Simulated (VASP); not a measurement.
# Al2Zn (P-3m1) in VASP: notebook

Runs on Al2Zn. Level: PBEsol. Tasks: single point.

Program: VASP 6.6.1. These are calculated values, not measurements. Logs are shortened: lines on timing, memory, paths and dates and some standing lists are left out, and cuts for length are marked.

**1. The cell of the first run**

The structure is trigonal, space group P-3m1 (No. 164). The conventional cell has a = 2.583 Å, b = 2.583 Å, c = 7.665 Å, α = 90.00°, β = 90.00°, γ = 120.00°. Al (site symmetry 3m) has 9 Al at 2.58 to 3.01 Å and 3 Zn at 2.93 Å within 3.4 Å. Zn (site symmetry -3m) has 6 Zn at 2.58 Å and 6 Al at 2.93 Å within 3.4 Å.

**2. Single point, PBEsol (volume 14.760 Å^3 an atom, c/a of the conventional cell 2.9680)**

Contents of INCAR:

```
SYSTEM = Al2Zn
ALGO = Fast ; EDIFF = 1E-6
ENCUT = 520 ; GGA = PS
ISIF = 2 ; ISMEAR = 0
LASPH = .True. ; LCHARG = .False.
LREAL = .False. ; LWAVE = .False.
NBANDS = 16 ; NELM = 60
PREC = Accurate ; SIGMA = 0.15
```

Contents of KPOINTS:

```
k-points
0
Gamma
  18 18 6
  0 0 0
```

Contents of POSCAR:

```
Al2Zn
1.0
    2.5826825485      0.0000000000      0.0000000000
   -1.2913412743      2.2366686969      0.0000000000
    0.0000000000      0.0000000000      7.6654018040
Al Zn
2 1
Direct
    0.3333333333      0.6666666667      0.3290843613
    0.6666666667      0.3333333333      0.6709156387
    0.0000000000      0.0000000000      0.0000000000
```

Potentials or basis: VASP PAW PBE potentials, release 64 (Al, Zn).

Run with:

```
> cat potpaw_PBE.64/Al/POTCAR potpaw_PBE.64/Zn/POTCAR > POTCAR
> mpirun -np 1 vasp_std > vasp.out
```

OUTCAR:

```text
SYSTEM = Al2Zn
   EDIFF = 1E-6
   ENCUT = 520
   GGA = PS
   ISIF = 2
   ISMEAR = 0
   LASPH = .True.
   LREAL = .False.
   NELM = 60
   PREC = Accurate

 ion  position               nearest neighbor table
   1  0.333  0.667  0.329-   3 2.93   3 2.93   3 2.93   2 3.01   2 3.01   2 3.01
   2  0.667  0.333  0.671-   3 2.93   3 2.93   3 2.93   1 3.01   1 3.01   1 3.01
   3  0.000  0.000  0.000-   1 2.93   2 2.93   2 2.93   1 2.93   2 2.93   1 2.93

  LATTYP: Found a hexagonal cell.
 ALAT       =     2.5826825485
 C/A-ratio  =     2.9680000000

  Lattice vectors:

 A1 = (   2.5826825485,   0.0000000000,   0.0000000000)
 A2 = (  -1.2913412743,   2.2366686969,   0.0000000000)
 A3 = (   0.0000000000,   0.0000000000,   7.6654018040)

Analysis of symmetry for initial positions (statically):
=====================================================================
 Subroutine PRICEL returns:
 Original cell was already a primitive cell.

 Routine SETGRP: Setting up the symmetry group for a
 hexagonal supercell.

 Subroutine GETGRP returns: Found 12 space group operations
 (whereof 12 operations were pure point group operations)
 out of a pool of 24 trial point group operations.

The static configuration has the point symmetry D_3d.

Analysis of symmetry for dynamics (positions and initial velocities):
=====================================================================
 Subroutine PRICEL returns:
 Original cell was already a primitive cell.

 Routine SETGRP: Setting up the symmetry group for a
 hexagonal supercell.

 Subroutine GETGRP returns: Found 12 space group operations
 (whereof 12 operations were pure point group operations)
 out of a pool of 24 trial point group operations.

The dynamic configuration has the point symmetry D_3d.

 Subroutine INISYM returns: Found 12 space group operations
 (whereof 12 operations are pure point group operations),
 and found     1 'primitive' translations

----------------------------------------------------------------------------------------

                                     Primitive cell

  volume of cell :      44.2800

  direct lattice vectors                    reciprocal lattice vectors
     2.582682548  0.000000000  0.000000000     0.387194315  0.223546742  0.000000000
    -1.291341274  2.236668697  0.000000000     0.000000000  0.447093484  0.000000000
[... 80 lines left out ...]
   ICHARG =      2    charge: 1-file 2-atom 10-const
   ISPIN  =      1    spin polarized calculation?
   LNONCOLLINEAR =      F non collinear calculations
   LSORBIT =      F    spin-orbit coupling
   LASPH  =      T    aspherical Exc in radial PAW
   ENCUT  =  520.0 eV  38.22 Ry    6.18 a.u.   4.80  4.80 14.25*2*pi/ulx,y,z
   NELM   =     60;   NELMIN=  2; NELMDL= -5     # of ELM steps
   EDIFF  = 0.1E-05   stopping-criterion for ELM
   LREAL  =      F    real-space projection
   EDIFFG = 0.1E-04   stopping-criterion for IOM
   NSW    =      0    number of steps for IOM
   IBRION =     -1    ionic relax: 0-MD 1-quasi-New 2-CG
   NFREE  =      0    steps in history (QN), initial steepest desc. (CG)
   ISIF   =      2    stress and relaxation
   ISYM   =      2    0-nonsym 1-usesym 2-fastsym
   POTIM  = 0.5000    time-step for ionic-motion
   TEBEG  =    0.0;   TEEND  =   0.0 temperature during run
   PSTRESS=    0.0 pullay stress
   NELECT =      18.0000    total number of electrons
   NUPDOWN=      -1.0000    fix difference up-down
   EMIN   =  10.00;   EMAX   =-10.00  energy-range for DOS
   EFERMI =   0.00;   METHOD = LEGACY
   ISMEAR =     0;   SIGMA  =   0.15  broadening in eV -4-tet -1-fermi 0-gaus
   EFERMI_NEDOS =   21; number of points for ismear=-14 and -15
   IALGO  =     68    algorithm
   IMIX   =      4    mixing-type and parameters
     AMIX     =   0.40;   BMIX     =  1.00
     AMIX_MAG =   1.60;   BMIX_MAG =  1.00
  volume/ion in A,a.u.               =      14.76        99.61
  Fermi-wavevector in a.u.,A,eV,Ry     =   1.212727  2.291722 20.010188  1.470707
  Thomas-Fermi vector in A             =   2.348202
   LORBIT       =      0    0 simple, 1 ext, 2 COOP (PROOUT), +10 PAW based schemes
   GGA     = PS    functional components
   LHFCALC =     F    Hartree Fock is set to
   AEXX    =    0.0000 exact exchange contribution
   IVDW    =     0    specifies the selected vdW correction
   LEPSILON=     F    determine dielectric tensor
   LRPA    =     F    only Hartree local field effects (RPA)
 non-spin polarized calculation
 RMM-DIIS sequential band-by-band and
 Gauss-broadening in eV      SIGMA  =   0.15
  energy-cutoff  :      520.00
  volume of cell :       44.28
 maximum number of plane-waves:      1213
   NGX =  9   NGY =  9   NGZ = 29

 number of electron      17.9999995 magnetization

 Free energy of the ion-electron system (eV)
  ---------------------------------------------------
  ext. energy  EPLUGINS =         0.00000000
  ---------------------------------------------------
  free energy    TOTEN  =        -9.33079917 eV

  energy without entropy =       -9.31814636  energy(sigma->0) =       -9.32447277

 E-fermi :   7.2055     XC(G=0): -11.0490

 val. band max:        7.1987460311   @ k =   0.3889   0.1111   0.1667
 cond. band min:       7.2130414410   @ k =   0.3889   0.0000   0.3333
 fundamental gap:      0.0142954099
 Fermi energy:         7.2054571368

 k-point     1 :       0.0000    0.0000    0.0000
  band No.  band energies     occupation
      1      -4.4080      2.00000
      2      -2.1315      2.00000
      3      -2.0894      2.00000
      4      -0.6967      2.00000
      5      -0.6967      2.00000
      6      -0.5893      2.00000
[... 433 lines left out ...]
      3      -0.4387      2.00000
      4      -0.3521      2.00000
      5      -0.0308      2.00000
      6       1.8333      2.00000
[... 8 lines left out ...]
     15      14.5037      0.00000
     16      15.4563      0.00000

 [... further k-points ...]
[... 5 lines left out ...]
  --------------------------------------------------------------------------------------
  -------------------------------------------------------------------------------------
  Total        4.5778956      4.5778956     -0.6318731     -0.0000000      0.0000000     -0.0000000
  in kB      165.6413838    165.6413838    -22.8629799     -0.0000000      0.0000000     -0.0000000
  external PRESSURE =     102.8065959 kB  Pullay stress =       0.0000000 kB

 VOLUME and BASIS-vectors are now :
 -----------------------------------------------------------------------------
  energy-cutoff  :      520.00
  volume of cell :       44.28
      direct lattice vectors                 reciprocal lattice vectors
     2.582682548  0.000000000  0.000000000     0.387194315  0.223546742  0.000000000
    -1.291341274  2.236668697  0.000000000     0.000000000  0.447093484  0.000000000
     0.000000000  0.000000000  7.665401804     0.000000000  0.000000000  0.130456306

 POSITION                                       TOTAL-FORCE (eV/Angst)
 -----------------------------------------------------------------------------------
     -0.00000      1.49111      2.52256        -0.000000      0.000000      0.070684
      1.29134      0.74556      5.14284        -0.000000     -0.000000     -0.070684
      0.00000      0.00000      0.00000         0.000000      0.000000      0.000000
 -----------------------------------------------------------------------------------
    total drift:                                0.000000      0.000000     -0.000000

  FREE ENERGIE OF THE ION-ELECTRON SYSTEM (eV)
  ---------------------------------------------------
  free  energy   TOTEN  =        -9.3307991711 eV

  energy  without entropy=       -9.3181463634  energy(sigma->0) =       -9.32447277
```

OSZICAR:

```text
N       E                     dE             d eps       ncg     rms          rms(c)
DAV:   1     0.574227405959E+02    0.57423E+02   -0.83359E+03  6464   0.125E+03
DAV:   2    -0.788096904785E+01   -0.65304E+02   -0.61115E+02  7040   0.221E+02
DAV:   3    -0.102761171687E+02   -0.23951E+01   -0.23738E+01  8496   0.422E+01
DAV:   4    -0.103017150193E+02   -0.25598E-01   -0.25594E-01  7848   0.403E+00
DAV:   5    -0.103022943032E+02   -0.57928E-03   -0.57927E-03  8704   0.648E-01    0.478E+00
RMM:   6    -0.948032936122E+01    0.82196E+00   -0.27102E+00  8051   0.170E+01    0.472E+00
RMM:   7    -0.935300354226E+01    0.12733E+00   -0.30564E-01  7917   0.704E+00    0.190E+00
RMM:   8    -0.933253897306E+01    0.20465E-01   -0.19230E-02  8298   0.132E+00    0.492E-01
RMM:   9    -0.933089544193E+01    0.16435E-02   -0.20613E-03  8565   0.331E-01    0.120E-01
RMM:  10    -0.933082266157E+01    0.72780E-04   -0.36889E-04  8454   0.143E-01    0.915E-02
RMM:  11    -0.933080251835E+01    0.20143E-04   -0.92199E-05  8733   0.755E-02    0.432E-02
RMM:  12    -0.933079840372E+01    0.41146E-05   -0.31135E-05  8267   0.512E-02    0.773E-03
RMM:  13    -0.933079910625E+01   -0.70253E-06   -0.10866E-05  8331   0.248E-02    0.877E-03
RMM:  14    -0.933079917111E+01   -0.64858E-07   -0.12486E-06  4796   0.927E-03
   1 F= -.93307992E+01 E0= -.93244728E+01  d E =-.126528E-01
```

Wall time 95 s (1 thread of Intel Xeon 6975P-C, shared host); peak memory 0.27 GiB.

What came out:

```yaml
Free_energy: -9.3308 eV
Pressure: 10.3 GPa
Largest_force: 0.071 eV/Å
Band_gap_on_the_k_mesh: zero (band 9 reaches 8.91 eV, above the bottom of band 10 at 6.01 eV)
```

Forces in eV/Å, atoms in the order of the input:
```
Al   0.000  0.000  0.071
Al   0.000  0.000 -0.071
Zn   0.000  0.000  0.000
```

Levels at points of the mesh, in eV from the Fermi level:
```
           k point  band 7  band 8  band 9  band 10  band 11  band 12
(0.00, 0.00, 0.00)   -7.34   -7.34   -1.56    -1.05    10.09    10.62
(0.50, 0.00, 0.00)   -4.28   -2.60   -1.58    -1.19    -0.17     4.91
(0.00, 0.00, 0.50)   -7.34   -5.72   -5.40     3.75     4.40    14.65
(0.50, 0.00, 0.50)   -3.81   -3.27   -2.59     0.95     1.63     1.73
```

Caveat: the PAW data sets were made with another functional, which shifts forces and pressure a little.

**3. Single point, PBEsol (volume 14.760 Å^3 an atom, c/a of the conventional cell 2.6289)**

Contents of INCAR:

```
SYSTEM = Al2Zn
ALGO     = Fast           ! electronic algorithm
EDIFF    = 1E-6           ! SCF threshold, eV
ENCUT    = 520            ! plane-wave cutoff, eV
GGA      = PS             ! functional
ISIF     = 2              ! what is computed and relaxed
ISMEAR   = 0              ! smearing method
LASPH    = .TRUE.         ! aspherical terms in the spheres
LCHARG   = .TRUE.         ! write CHGCAR
LELF     = .TRUE.         ! ELF
LREAL    = .FALSE.        ! projectors in reciprocal space
LVHAR    = .TRUE.       
LWAVE    = .FALSE.        ! write WAVECAR
NBANDS   = 16             ! bands
NELM     = 100            ! most SCF steps
PREC     = Accurate       ! precision mode
SIGMA    = 0.15           ! smearing width, eV
```

Contents of KPOINTS:

```
k-points
0
G
  18 18 6
  0 0 0
```

Contents of POSCAR:

```
Al2Zn
1.0
    2.6892693657      0.0000000000      0.0000000000
   -1.3446346829      2.3289755883      0.0000000000
    0.0000000000      0.0000000000      7.0698202354
Al Zn
2 1
Direct
    0.3333333333      0.6666666667      0.3290843613
    0.6666666667      0.3333333333      0.6709156387
    0.0000000000      0.0000000000      0.0000000000
```

Potentials or basis: VASP PAW PBE potentials, release 64 (Al, Zn).

Run with:

```
> cat potpaw_PBE.64/Al/POTCAR potpaw_PBE.64/Zn/POTCAR > POTCAR
> mpirun -np 1 vasp_std > vasp.out
```

Run time: 1.8 min. Hardware: 1 thread of Intel Xeon 6975P-C, shared host; peak memory 0.26 GiB.

Results (log left out):

- Free energy: -9.6323 eV
- Pressure: 6.3 GPa
- Largest force: 0.050 eV/Å
- Band gap on the k mesh: zero (band 9 reaches 9.38 eV, above the bottom of band 10 at 6.04 eV)

Forces in eV/Å, atoms in the order of the input:
```
Al   0.000  0.000  0.050
Al   0.000  0.000 -0.050
Zn   0.000  0.000  0.000
```

Stress tensor (GPa, compression positive):
```
8.88 0.00 0.00
0.00 8.88 0.00
0.00 0.00 1.10
```

Levels at points of the mesh, in eV from the Fermi level:
```tsv
k point	band 5	band 6	band 7	band 8	band 9	band 10	band 11	band 12	band 13	band 14
(0.00, 0.00, 0.00)	-7.79	-7.60	-7.37	-7.37	0.03	0.75	13.02	13.02	13.29	13.51
(0.50, 0.00, 0.00)	-7.07	-4.76	-4.56	-2.63	-1.74	-1.18	-0.51	6.01	6.47	6.88
(0.00, 0.00, 0.50)	-7.79	-7.37	-7.37	-4.88	-4.39	6.15	7.14	13.30	13.30	13.46
(0.50, 0.00, 0.50)	-7.07	-4.61	-4.09	-3.70	-3.00	1.57	1.78	2.22	2.69	8.03
```

Caveat: the PAW data sets were made with another functional, which shifts forces and pressure a little.

(Continued in part 2 of 2.)
